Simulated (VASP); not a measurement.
# Pt3Pb (Pm-3m) in VASP: a series of runs

Runs on Pt3Pb. Level: r2SCAN. Tasks: single point.

All numbers are computed with VASP 6.6.1; they aren't measurements. Logs are shortened: lines on timing, memory, paths and dates and some standing lists are left out, and cuts for length are marked.

### 1 The crystal as given

The structure is cubic, space group Pm-3m (No. 221). The conventional cell has a = 4.058 Å, b = 4.058 Å, c = 4.058 Å, α = 90.00°, β = 90.00°, γ = 90.00°. Around Pt (site symmetry 4/mmm) lie 8 Pt at 2.87 Å and 4 Pb at 2.87 Å. Around Pb (site symmetry m-3m) lie 12 Pt at 2.87 Å.

### 2 Single point, r2SCAN

File POSCAR:

```
Pt3Pb
1.0
    4.0580000000      0.0000000000      0.0000000000
    0.0000000000      4.0580000000      0.0000000000
    0.0000000000      0.0000000000      4.0580000000
Pt Pb
3 1
Direct
    0.0000000000      0.5000000000      0.5000000000
    0.5000000000      0.0000000000      0.5000000000
    0.5000000000      0.5000000000      0.0000000000
    0.0000000000      0.0000000000      0.0000000000
```

File INCAR.step1:

```
SYSTEM = Pt3Pb
PREC = Accurate
ENCUT = 520
ISMEAR = -1
SIGMA = 0.1
LREAL = .False.
LASPH = .True.
NELM = 100
NBANDS = 30
GGA = PE
ALGO = Normal
EDIFF = 1E-4
LWAVE = .True.
LCHARG = .False.
```

File INCAR.step2:

```
SYSTEM = Pt3Pb
PREC = Accurate
ENCUT = 520
EDIFF = 1E-6
ISMEAR = -1
SIGMA = 0.1
LREAL = .False.
LASPH = .True.
NELM = 100
ALGO = Normal
ISIF = 2
LWAVE = .False.
LCHARG = .True.
METAGGA = R2SCAN
LMIXTAU = .True.
LELF = .True.
LVHAR = .True.
NBANDS = 30
ISTART = 1
```

File KPOINTS:

```
Automatic mesh
0
Gamma
  4 4 4
  0 0 0
```

Potentials or basis: VASP PAW PBE potentials, release 64 (Pt, Pb_d).

Command:

```sh
> cat potpaw_PBE.64/Pt/POTCAR potpaw_PBE.64/Pb_d/POTCAR > POTCAR
> cp INCAR.step1 INCAR
> mpirun -np 1 vasp_std > vasp.out
> cp INCAR.step2 INCAR
> mpirun -np 1 vasp_std > vasp.out
```

OUTCAR:

```text
SYSTEM = Pt3Pb
   PREC = Accurate
   ENCUT = 520
   EDIFF = 1E-6
   ISMEAR = -1
   LREAL = .False.
   LASPH = .True.
   NELM = 100
   ISIF = 2
   METAGGA = R2SCAN
   ISTART = 1

 ion  position               nearest neighbor table
   1  0.000  0.500  0.500-   2 2.87   3 2.87   4 2.87   3 2.87   4 2.87   2 2.87   4 2.87   4 2.87
                             2 2.87   3 2.87   3 2.87   2 2.87
   2  0.500  0.000  0.500-   1 2.87   3 2.87   4 2.87   3 2.87   4 2.87   1 2.87   3 2.87   3 2.87
                             1 2.87   4 2.87   4 2.87   1 2.87
   3  0.500  0.500  0.000-   1 2.87   2 2.87   4 2.87   1 2.87   2 2.87   2 2.87   4 2.87   2 2.87
                             1 2.87   4 2.87   1 2.87   4 2.87
   4  0.000  0.000  0.000-   1 2.87   2 2.87   3 2.87   1 2.87   2 2.87   1 2.87   3 2.87   1 2.87
                             2 2.87   3 2.87   2 2.87   3 2.87

  LATTYP: Found a simple cubic cell.
 ALAT       =     4.0580000000

  Lattice vectors:

 A1 = (   4.0580000000,   0.0000000000,   0.0000000000)
 A2 = (   0.0000000000,   4.0580000000,   0.0000000000)
 A3 = (   0.0000000000,   0.0000000000,   4.0580000000)

Analysis of symmetry for initial positions (statically):
=====================================================================
 Subroutine PRICEL returns:
 Original cell was already a primitive cell.

 Routine SETGRP: Setting up the symmetry group for a
 simple cubic supercell.

 Subroutine GETGRP returns: Found 48 space group operations
 (whereof 48 operations were pure point group operations)
 out of a pool of 48 trial point group operations.

The static configuration has the point symmetry O_h .

Analysis of symmetry for dynamics (positions and initial velocities):
=====================================================================
 Subroutine PRICEL returns:
 Original cell was already a primitive cell.

 Routine SETGRP: Setting up the symmetry group for a
 simple cubic supercell.

 Subroutine GETGRP returns: Found 48 space group operations
 (whereof 48 operations were pure point group operations)
 out of a pool of 48 trial point group operations.

The dynamic configuration has the point symmetry O_h .

 Subroutine INISYM returns: Found 48 space group operations
 (whereof 48 operations are pure point group operations),
 and found     1 'primitive' translations

----------------------------------------------------------------------------------------

                                     Primitive cell

  volume of cell :      66.8246

  direct lattice vectors                    reciprocal lattice vectors
     4.058000000  0.000000000  0.000000000     0.246426811  0.000000000  0.000000000
     0.000000000  4.058000000  0.000000000     0.000000000  0.246426811  0.000000000
     0.000000000  0.000000000  4.058000000     0.000000000  0.000000000  0.246426811

  length of vectors
     4.058000000  4.058000000  4.058000000     0.246426811  0.246426811  0.246426811

  position of ions in fractional coordinates (direct lattice)
     0.000000000  0.500000000  0.500000000
     0.500000000  0.000000000  0.500000000
     0.500000000  0.500000000  0.000000000
     0.000000000  0.000000000  0.000000000

  ion indices of the primitive-cell ions
   primitive index   ion index
                 1           1
                 2           2
                 3           3
                 4           4

----------------------------------------------------------------------------------------

 KPOINTS: Automatic mesh

Automatic generation of k-mesh.
 Grid dimensions read from file:
 generate k-points for:    4    4    4

 Generating k-lattice:

  Cartesian coordinates                     Fractional coordinates (reciprocal lattice)
     0.061606703  0.000000000  0.000000000     0.250000000  0.000000000  0.000000000
     0.000000000  0.061606703  0.000000000     0.000000000  0.250000000  0.000000000
     0.000000000  0.000000000  0.061606703     0.000000000  0.000000000  0.250000000

  Length of vectors
     0.061606703  0.061606703  0.061606703

  Shift w.r.t. Gamma in fractional coordinates (k-lattice)
     0.000000000  0.000000000  0.000000000

 Subroutine IBZKPT returns following result:
 ===========================================

 Found     10 irreducible k-points:

 Following reciprocal coordinates:
            Coordinates               Weight
  0.000000  0.000000  0.000000      1.000000
  0.250000  0.000000  0.000000      6.000000
  0.500000  0.000000  0.000000      3.000000
  0.250000  0.250000  0.000000     12.000000
  0.500000  0.250000  0.000000     12.000000
  0.500000  0.500000  0.000000      3.000000
  0.250000  0.250000  0.250000      8.000000
  0.500000  0.250000  0.250000     12.000000
  0.500000  0.500000  0.250000      6.000000
  0.500000  0.500000  0.500000      1.000000
   k-points           NKPTS =     10   k-points in BZ     NKDIM =     10   number of bands    NBANDS=     30
   number of dos      NEDOS =    301   number of ions     NIONS =      4
   total plane-waves  NPLWV =  27000
   dimension x,y,z NGX =    30 NGY =   30 NGZ =   30
   dimension x,y,z NGXF=    60 NGYF=   60 NGZF=   60
   ions per type =               3   1
   NGX,Y,Z   is equivalent  to a cutoff of  12.29, 12.29, 12.29 a.u.
   NGXF,Y,Z  is equivalent  to a cutoff of  24.58, 24.58, 24.58 a.u.
 SYSTEM =  Pt3Pb
   PREC   = accura    normal or accurate (medium, high low for compatibility)
   ISTART =      1    job   : 0-new  1-cont  2-samecut
   ICHARG =      0    charge: 1-file 2-atom 10-const
   ISPIN  =      1    spin polarized calculation?
   LNONCOLLINEAR =      F non collinear calculations
   LSORBIT =      F    spin-orbit coupling
   LASPH  =      T    aspherical Exc in radial PAW
   ENCUT  =  520.0 eV  38.22 Ry    6.18 a.u.   7.55  7.55  7.55*2*pi/ulx,y,z
   NELM   =    100;   NELMIN=  2; NELMDL=  0     # of ELM steps
   EDIFF  = 0.1E-05   stopping-criterion for ELM
   LREAL  =      F    real-space projection
   EDIFFG = 0.1E-04   stopping-criterion for IOM
   NSW    =      0    number of steps for IOM
   IBRION =     -1    ionic relax: 0-MD 1-quasi-New 2-CG
   NFREE  =      0    steps in history (QN), initial steepest desc. (CG)
   ISIF   =      2    stress and relaxation
   ISYM   =      2    0-nonsym 1-usesym 2-fastsym
   POTIM  = 0.5000    time-step for ionic-motion
   TEBEG  =    0.0;   TEEND  =   0.0 temperature during run
   PSTRESS=    0.0 pullay stress
   NELECT =      44.0000    total number of electrons
   NUPDOWN=      -1.0000    fix difference up-down
   EMIN   =  10.00;   EMAX   =-10.00  energy-range for DOS
   EFERMI =   0.00;   METHOD = LEGACY
   ISMEAR =    -1;   SIGMA  =   0.10  broadening in eV -4-tet -1-fermi 0-gaus
   EFERMI_NEDOS =   21; number of points for ismear=-14 and -15
   IALGO  =     38    algorithm
   IMIX   =      4    mixing-type and parameters
     AMIX     =   0.40;   BMIX     =  1.00
     AMIX_MAG =   1.60;   BMIX_MAG =  1.00
  volume/ion in A,a.u.               =      16.71       112.74
  Fermi-wavevector in a.u.,A,eV,Ry     =   1.424231  2.691406 27.598508  2.028433
  Thomas-Fermi vector in A             =   2.544744
   LORBIT       =      0    0 simple, 1 ext, 2 COOP (PROOUT), +10 PAW based schemes
   METAGGA = R2SCAN    functional components
   LHFCALC =     F    Hartree Fock is set to
   AEXX    =    0.0000 exact exchange contribution
   IVDW    =     0    specifies the selected vdW correction
   LEPSILON=     F    determine dielectric tensor
   LRPA    =     F    only Hartree local field effects (RPA)
 non-spin polarized calculation
  energy-cutoff  :      520.00
  volume of cell :       66.82
 maximum number of plane-waves:      1856
   NGX = 15   NGY = 15   NGZ = 15

 number of electron      43.9999997 magnetization

 Free energy of the ion-electron system (eV)
  ---------------------------------------------------
  ext. energy  EPLUGINS =         0.00000000
  ---------------------------------------------------
  free energy    TOTEN  =      -211.25428169 eV

  energy without entropy =     -211.21355541  energy(sigma->0) =     -211.23391855

 E-fermi :  11.3134     XC(G=0): -14.0619

 val. band max:       11.2914035546   @ k =   0.5000   0.0000   0.0000
 cond. band min:      11.5834312263   @ k =   0.5000   0.5000   0.2500
 fundamental gap:      0.2920276717
 Fermi energy:        11.3134173287

 k-point     1 :       0.0000    0.0000    0.0000
  band No.  band energies     occupation
      1      -6.8570      2.00000
      2      -6.8570      2.00000
      3      -6.8065      2.00000
      4      -6.8065      2.00000
      5      -6.8065      2.00000
      6      -1.6207      2.00000
[... 22 lines left out ...]
     29      19.5241      0.00000
     30      19.5241      0.00000

 k-point     2 :       0.2500    0.0000    0.0000
  band No.  band energies     occupation
      1      -6.8329      2.00000
      2      -6.8012      2.00000
      3      -6.7981      2.00000
      4      -6.7845      2.00000
      5      -6.7845      2.00000
      6      -0.9575      2.00000
[... 22 lines left out ...]
     29      19.1251      0.00000
     30      20.0778      0.00000

 k-point     3 :       0.5000    0.0000    0.0000
  band No.  band energies     occupation
      1      -6.8087      2.00000
      2      -6.7958      2.00000
      3      -6.7623      2.00000
      4      -6.7623      2.00000
      5      -6.7390      2.00000
      6       0.2111      2.00000
[... 22 lines left out ...]
     29      19.4410      0.00000
     30      20.1813      0.00000

 k-point     4 :       0.2500    0.2500    0.0000
  band No.  band energies     occupation
      1      -6.8160      2.00000
      2      -6.7839      2.00000
      3      -6.7802      2.00000
      4      -6.7795      2.00000
      5      -6.7587      2.00000
      6      -0.3709      2.00000
[... 22 lines left out ...]
     29      20.3736      0.00000
     30      20.9540      0.00000

 k-point     5 :       0.5000    0.2500    0.0000
  band No.  band energies     occupation
      1      -6.8044      2.00000
      2      -6.7821      2.00000
      3      -6.7790      2.00000
      4      -6.7621      2.00000
      5      -6.7074      2.00000
      6       0.5643      2.00000
[... 22 lines left out ...]
     29      20.7733      0.00000
     30      22.6803      0.00000

 k-point     6 :       0.5000    0.5000    0.0000
  band No.  band energies     occupation
      1      -6.8454      2.00000
      2      -6.7663      2.00000
      3      -6.7618      2.00000
      4      -6.7618      2.00000
      5      -6.6651      2.00000
      6       1.0639      2.00000
[... 22 lines left out ...]
     29      20.4137      0.00000
     30      20.4137      0.00000

 k-point     7 :       0.2500    0.2500    0.2500
  band No.  band energies     occupation
      1      -6.8056      2.00000
      2      -6.8056      2.00000
      3      -6.7918      2.00000
      4      -6.7425      2.00000
      5      -6.7425      2.00000
      6       0.0898      2.00000
[... 22 lines left out ...]
     29      21.3209      0.00000
     30      21.3209      0.00000

 k-point     8 :       0.5000    0.2500    0.2500
  band No.  band energies     occupation
      1      -6.8086      2.00000
      2      -6.8060      2.00000
      3      -6.7985      2.00000
      4      -6.7453      2.00000
      5      -6.6982      2.00000
      6       0.6797      2.00000
[... 22 lines left out ...]
     29      20.8239      0.00000
     30      22.3755      0.00000

 k-point     9 :       0.5000    0.5000    0.2500
  band No.  band energies     occupation
      1      -6.8513      2.00000
      2      -6.8102      2.00000
      3      -6.8102      2.00000
      4      -6.7278      2.00000
      5      -6.6771      2.00000
      6       0.7738      2.00000
[... 22 lines left out ...]
     29      22.2670      0.00000
     30      24.4713      0.00000

 k-point    10 :       0.5000    0.5000    0.5000
  band No.  band energies     occupation
      1      -6.8574      2.00000
      2      -6.8574      2.00000
      3      -6.8574      2.00000
      4      -6.6891      2.00000
      5      -6.6891      2.00000
      6       0.5362      2.00000
[... 22 lines left out ...]
     29      24.1732      0.00000
     30      24.1732      0.00000

------------------------ aborting loop because EDIFF is reached ----------------------------------------

  FORCE on cell =-STRESS in cart. coord.  units (eV):
  Direction    XX          YY          ZZ          XY          YZ          ZX
  --------------------------------------------------------------------------------------
  -------------------------------------------------------------------------------------
  Total        2.5340384      2.5340384      2.5340384     -0.0000000     -0.0000000     -0.0000000
  in kB       60.7557854     60.7557854     60.7557854     -0.0000000     -0.0000000     -0.0000000
  external PRESSURE =      60.7557854 kB  Pullay stress =       0.0000000 kB

 VOLUME and BASIS-vectors are now :
 -----------------------------------------------------------------------------
  energy-cutoff  :      520.00
  volume of cell :       66.82
      direct lattice vectors                 reciprocal lattice vectors
     4.058000000  0.000000000  0.000000000     0.246426811  0.000000000  0.000000000
     0.000000000  4.058000000  0.000000000     0.000000000  0.246426811  0.000000000
     0.000000000  0.000000000  4.058000000     0.000000000  0.000000000  0.246426811

 POSITION                                       TOTAL-FORCE (eV/Angst)
 -----------------------------------------------------------------------------------
      0.00000      2.02900      2.02900         0.000000      0.000000      0.000000
      2.02900      0.00000      2.02900         0.000000      0.000000      0.000000
      2.02900      2.02900      0.00000         0.000000      0.000000      0.000000
      0.00000      0.00000      0.00000         0.000000      0.000000      0.000000
 -----------------------------------------------------------------------------------
    total drift:                                0.000000      0.000000     -0.000000

  FREE ENERGIE OF THE ION-ELECTRON SYSTEM (eV)
  ---------------------------------------------------
  free  energy   TOTEN  =      -211.2542816882 eV

  energy  without entropy=     -211.2135554117  energy(sigma->0) =     -211.23391855
```

It took 36 s on 1 thread of Intel Xeon 6975P-C (Granite Rapids), shared host; peak memory 0.17 GiB.

Results:

```yaml
Free_energy: -211.2543 eV
Pressure: 6.1 GPa
Band_gap_on_the_k_mesh: none (metal or under the smearing width)
```

Levels at points of the mesh, in eV from the Fermi level:
| k point | band 19 | band 20 | band 21 | band 22 | band 23 | band 24 | band 25 | band 26 |
| --- | --- | --- | --- | --- | --- | --- | --- | --- |
| (0.00, 0.00, 0.00) | -1.10 | -1.10 | -0.62 | -0.03 | -0.03 | -0.03 | 1.62 | 6.37 |
| (0.50, 0.00, 0.00) | -2.59 | -2.54 | -1.34 | -0.02 | 1.19 | 4.22 | 4.22 | 5.75 |
| (0.50, 0.50, 0.00) | -2.46 | -2.28 | -2.01 | -1.72 | 0.79 | 0.79 | 5.08 | 7.24 |
| (0.50, 0.50, 0.50) | -2.16 | -2.16 | -0.70 | -0.49 | -0.49 | -0.49 | -0.11 | 3.62 |

Caveat: the k mesh is coarse (spacing up to 0.39 Å⁻¹), so the values aren't converged; the PAW data sets were made with another functional, which shifts forces and pressure a little. Spin-orbit coupling is left out, which matters for the levels of Pb, Pt.

[end of part 1 of 2]
